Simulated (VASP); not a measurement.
# Ta2O5 (Pbam) in VASP: single point with PBEsol

Aim: the single point of Ta2O5 with PBEsol.

Everything below comes from runs of VASP 6.6.1. Logs are shortened: lines on timing, memory, paths and dates and some standing lists are left out, and cuts for length are marked.

### Step 1. The cell of the first run

Symmetry: Pbam, No. 55, orthorhombic system. The conventional cell has a = 5.703 Å, b = 11.979 Å, c = 3.570 Å, α = 90.00°, β = 90.00°, γ = 90.00°. Within 2.4 Å of Ta (site symmetry m) lie 5 O at 1.81 to 2.04 Å. O (site symmetry m) has 2 Ta at 1.92 Å within 2.5 Å. Within 2.4 Å of O (site symmetry m) lie 2 Ta at 1.81 to 2.04 Å. Within 2.5 Å of O (site symmetry 2/m) lie 2 Ta at 1.91 Å.

### Step 2. Single point, PBEsol

Input file INCAR:

```
  PREC = Accurate
  ENCUT = 600
  EDIFF = 1E-6
  ISMEAR = -1
  SIGMA = 0.01
  LREAL = False
  LASPH = True
  NELM = 120
  ALGO = Normal
  ISIF = 2
  LWAVE = False
  LCHARG = False
  GGA = PS
  NBANDS = 65
  GGA_COMPAT = False
```

Input file KPOINTS:

```
Automatic mesh
0
Gamma
  5 3 8
```

Input file POSCAR:

```
Ta2O5
1.0
    5.7031604523      0.0000000000      0.0000000000
    0.0000000000     11.9786259941      0.0000000000
    0.0000000000      0.0000000000      3.5697287088
Ta O
4 10
Direct
    0.1512269190      0.8574120933      0.5000000000
    0.8487730810      0.1425879067      0.5000000000
    0.6512269190      0.6425879067      0.5000000000
    0.3487730810      0.3574120933      0.5000000000
    0.2619400913      0.8838590216      0.0000000000
    0.7380599087      0.1161409784      0.0000000000
    0.7619400913      0.6161409784      0.0000000000
    0.2380599087      0.3838590216      0.0000000000
    0.3962299223      0.7331986304      0.5000000000
    0.6037700777      0.2668013696      0.5000000000
   -0.1037700777      0.7668013696      0.5000000000
    1.1037700777      0.2331986304      0.5000000000
    0.0000000000      0.0000000000      0.5000000000
    0.5000000000      0.5000000000      0.5000000000
```

Potentials or basis: VASP PAW PBE potentials, release 64 (Ta_pv, O).

Launch:

```sh
$ cat potpaw_PBE.64/Ta_pv/POTCAR potpaw_PBE.64/O/POTCAR > POTCAR
$ mpirun -np 1 vasp_std > vasp.out
```

OUTCAR:

```text
PREC = Accurate
   ENCUT = 600
   EDIFF = 1E-6
   ISMEAR = -1
   LREAL = False
   LASPH = True
   NELM = 120
   ISIF = 2
   GGA = PS

 ion  position               nearest neighbor table
   1  0.151  0.857  0.500-  11 1.81  13 1.91   5 1.92   5 1.92   9 2.04
   2  0.849  0.143  0.500-  12 1.81  13 1.91   6 1.92   6 1.92  10 2.04
   3  0.651  0.643  0.500-   9 1.81  14 1.91   7 1.92   7 1.92  11 2.04
   4  0.349  0.357  0.500-  10 1.81  14 1.91   8 1.92   8 1.92  12 2.04
   5  0.262  0.884  0.000-   1 1.92   1 1.92
   6  0.738  0.116  0.000-   2 1.92   2 1.92
   7  0.762  0.616  0.000-   3 1.92   3 1.92
   8  0.238  0.384  0.000-   4 1.92   4 1.92
   9  0.396  0.733  0.500-   3 1.81   1 2.04
  10  0.604  0.267  0.500-   4 1.81   2 2.04
  11  0.896  0.767  0.500-   1 1.81   3 2.04
  12  0.104  0.233  0.500-   2 1.81   4 2.04
  13  0.000  0.000  0.500-   1 1.91   2 1.91
  14  0.500  0.500  0.500-   3 1.91   4 1.91

  LATTYP: Found a simple orthorhombic cell.
 ALAT       =     3.5697287088
 B/A-ratio  =     1.5976453444
 C/A-ratio  =     3.3556124208

  Lattice vectors:

 A1 = (   0.0000000000,   0.0000000000,   3.5697287088)
 A2 = (   5.7031604523,   0.0000000000,   0.0000000000)
 A3 = (   0.0000000000,  11.9786259941,   0.0000000000)

Analysis of symmetry for initial positions (statically):
=====================================================================
 Subroutine PRICEL returns:
 Original cell was already a primitive cell.

 Routine SETGRP: Setting up the symmetry group for a
 simple orthorhombic supercell.

 Subroutine GETGRP returns: Found  8 space group operations
 (whereof  4 operations were pure point group operations)
 out of a pool of  8 trial point group operations.

The static configuration has the point symmetry C_2h.
 The point group associated with its full space group is D_2h.

Analysis of symmetry for dynamics (positions and initial velocities):
=====================================================================
 Subroutine PRICEL returns:
 Original cell was already a primitive cell.

 Routine SETGRP: Setting up the symmetry group for a
 simple orthorhombic supercell.

 Subroutine GETGRP returns: Found  8 space group operations
 (whereof  4 operations were pure point group operations)
 out of a pool of  8 trial point group operations.

The dynamic configuration has the point symmetry C_2h.
 The point group associated with its full space group is D_2h.

 Subroutine INISYM returns: Found  8 space group operations
 (whereof  4 operations are pure point group operations),
 and found     1 'primitive' translations

[... 135 lines left out ...]
   IALGO  =     38    algorithm
   IMIX   =      4    mixing-type and parameters
     AMIX     =   0.40;   BMIX     =  1.00
     AMIX_MAG =   1.60;   BMIX_MAG =  1.00
  volume/ion in A,a.u.               =      17.42       117.55
  Fermi-wavevector in a.u.,A,eV,Ry     =   1.232253  2.328621 20.659744  1.518448
  Thomas-Fermi vector in A             =   2.367031
   LORBIT       =      0    0 simple, 1 ext, 2 COOP (PROOUT), +10 PAW based schemes
   GGA     = PS    functional components
   LHFCALC =     F    Hartree Fock is set to
   AEXX    =    0.0000 exact exchange contribution
   IVDW    =     0    specifies the selected vdW correction
   LEPSILON=     F    determine dielectric tensor
   LRPA    =     F    only Hartree local field effects (RPA)
 non-spin polarized calculation
  energy-cutoff  :      600.00
  volume of cell :      243.87
 maximum number of plane-waves:      8168
 NGX is ok and might be reduce to    48
   NGX = 23   NGY = 47   NGZ = 15

 number of electron     104.0000031 magnetization

 Free energy of the ion-electron system (eV)
  ---------------------------------------------------
  ext. energy  EPLUGINS =         0.00000000
  ---------------------------------------------------
  free energy    TOTEN  =      -140.96079701 eV

  energy without entropy =     -140.96079701  energy(sigma->0) =     -140.96079701

 E-fermi :  -0.5379     XC(G=0):  -8.6918

 val. band max:       -0.8114850995   @ k =   0.0000   0.0000   0.5000
 cond. band min:       2.1648958923   @ k =   0.0000   0.0000   0.5000
 fundamental gap:      2.9763809918
 Fermi energy:        -0.5379197949

 k-point     1 :       0.0000    0.0000    0.0000
  band No.  band energies     occupation
      1     -34.9299      2.00000
      2     -34.9271      2.00000
      3     -34.9053      2.00000
      4     -34.9009      2.00000
      5     -34.7361      2.00000
      6     -34.7312      2.00000
[... 1597 lines left out ...]
     63       4.9327      0.00000
     64       5.1135      0.00000

 [... further k-points ...]

 [bands above 64 left out]

------------------------ aborting loop because EDIFF is reached ----------------------------------------

  FORCE on cell =-STRESS in cart. coord.  units (eV):
  Direction    XX          YY          ZZ          XY          YZ          ZX
  --------------------------------------------------------------------------------------
  -------------------------------------------------------------------------------------
  Total        1.2295515      1.2036439      1.3962622     -0.0000000      0.0000000      0.0000000
  in kB        8.0779190      7.9077114      9.1731768     -0.0000000      0.0000000      0.0000000
  external PRESSURE =       8.3862691 kB  Pullay stress =       0.0000000 kB

 VOLUME and BASIS-vectors are now :
 -----------------------------------------------------------------------------
  energy-cutoff  :      600.00
  volume of cell :      243.87
      direct lattice vectors                 reciprocal lattice vectors
     5.703160452  0.000000000  0.000000000     0.175341376  0.000000000  0.000000000
     0.000000000 11.978625994  0.000000000     0.000000000  0.083482029  0.000000000
     0.000000000  0.000000000  3.569728709     0.000000000  0.000000000  0.280133333

 POSITION                                       TOTAL-FORCE (eV/Angst)
 -----------------------------------------------------------------------------------
      0.86247     10.27062      1.78486         0.123230      0.034065      0.000000
      4.84069      1.70801      1.78486        -0.123230     -0.034065     -0.000000
      3.71405      7.69732      1.78486         0.123230     -0.034065     -0.000000
      1.98911      4.28131      1.78486        -0.123230      0.034065      0.000000
      1.49389     10.58742      0.00000         0.072772      0.033853      0.000000
      4.20927      1.39121      0.00000        -0.072772     -0.033853     -0.000000
      4.34547      7.38052      0.00000         0.072772     -0.033853      0.000000
      1.35769      4.59810      0.00000        -0.072772      0.033853     -0.000000
      2.25976      8.78271      1.78486        -0.140607      0.094604      0.000000
      3.44340      3.19591      1.78486         0.140607     -0.094604     -0.000000
      5.11134      9.18523      1.78486        -0.140607     -0.094604     -0.000000
      0.59182      2.79340      1.78486         0.140607      0.094604      0.000000
      0.00000      0.00000      1.78486         0.000000      0.000000      0.000000
      2.85158      5.98931      1.78486         0.000000      0.000000      0.000000
 -----------------------------------------------------------------------------------
    total drift:                               -0.000000      0.000000      0.000000

  FREE ENERGIE OF THE ION-ELECTRON SYSTEM (eV)
  ---------------------------------------------------
  free  energy   TOTEN  =      -140.9607970107 eV

  energy  without entropy=     -140.9607970107  energy(sigma->0) =     -140.96079701
```

OSZICAR:

```text
N       E                     dE             d eps       ncg     rms          rms(c)
DAV:   1     0.102779364261E+04    0.10278E+04   -0.61324E+04  3980   0.171E+03
DAV:   2    -0.845240107221E+02   -0.11123E+04   -0.10828E+04  4850   0.446E+02
DAV:   3    -0.166378197181E+03   -0.81854E+02   -0.81379E+02  4371   0.124E+02
DAV:   4    -0.168093370306E+03   -0.17152E+01   -0.17095E+01  4944   0.188E+01
DAV:   5    -0.168126362116E+03   -0.32992E-01   -0.32962E-01  4664   0.252E+00    0.744E+01
DAV:   6    -0.141814254363E+03    0.26312E+02   -0.15151E+02  4762   0.536E+01    0.286E+01
DAV:   7    -0.141209572311E+03    0.60468E+00   -0.12131E+01  4507   0.149E+01    0.175E+01
DAV:   8    -0.140955943582E+03    0.25363E+00   -0.11640E+00  5136   0.596E+00    0.204E+00
DAV:   9    -0.140952403701E+03    0.35399E-02   -0.75622E-02  4752   0.144E+00    0.381E-01
DAV:  10    -0.140958675521E+03   -0.62718E-02   -0.11576E-02  4800   0.530E-01    0.940E-02
DAV:  11    -0.140959993822E+03   -0.13183E-02   -0.14260E-03  4752   0.175E-01    0.527E-02
DAV:  12    -0.140960677651E+03   -0.68383E-03   -0.56912E-04  4624   0.100E-01    0.302E-02
DAV:  13    -0.140960768626E+03   -0.90976E-04   -0.10577E-04  5272   0.545E-02    0.179E-02
DAV:  14    -0.140960790395E+03   -0.21769E-04   -0.33153E-05  4480   0.284E-02    0.613E-03
DAV:  15    -0.140960795646E+03   -0.52511E-05   -0.61740E-06  4312   0.113E-02    0.292E-03
DAV:  16    -0.140960796877E+03   -0.12309E-05   -0.15180E-06  3336   0.606E-03    0.948E-04
DAV:  17    -0.140960797011E+03   -0.13377E-06   -0.31504E-07  2864   0.256E-03
   1 F= -.14096080E+03 E0= -.14096080E+03  d E =-.159370E-13
```

stdout:

```text
POSCAR found type information on POSCAR TaO
 POSCAR found :  2 types and      14 ions
 scaLAPACK will be used
 -----------------------------------------------------------------------------
|                                                                             |
|                                                                             |
|     You enforced a specific xc type in the INCAR file but a different       |
|     I HOPE YOU KNOW WHAT YOU ARE DOING!                                     |
|                                                                             |
 -----------------------------------------------------------------------------

 LDA part: xc-table for (Slater+PW92), standard interpolation
 POSCAR, INCAR and KPOINTS ok, starting setup
 FFT: planning ... GRIDC
 FFT: planning ... GRID_SOFT
 FFT: planning ... GRID
 WAVECAR not read
 entering main loop
```

Run time: 6.6 min. Hardware: 1 thread of Intel Xeon 6975P-C (Granite Rapids), shared host; peak memory 0.64 GiB.

What came out:

* Free energy: -140.9608 eV
* Pressure: 0.8 GPa
* Largest force: 0.169 eV/Å
* Band gap on the k mesh: 2.98 eV

Forces on the atoms (eV/Å):
```
Ta   0.123  0.034  0.000
Ta  -0.123 -0.034  0.000
Ta   0.123 -0.034  0.000
Ta  -0.123  0.034  0.000
O    0.073  0.034  0.000
O   -0.073 -0.034  0.000
O    0.073 -0.034  0.000
O   -0.073  0.034  0.000
O   -0.141  0.095  0.000
O    0.141 -0.095  0.000
O   -0.141 -0.095  0.000
O    0.141  0.095  0.000
O    0.000  0.000  0.000
O    0.000  0.000  0.000
```

Stress tensor (GPa, compression positive):
```
0.81 0.00 0.00
0.00 0.79 0.00
0.00 0.00 0.92
```

Caveat: the PAW data sets were made with another functional, which shifts forces and pressure a little; spin-orbit coupling is left out, which moves the levels of the heavy elements; an odd mesh through Γ misses points on the zone boundary, where band edges can lie.
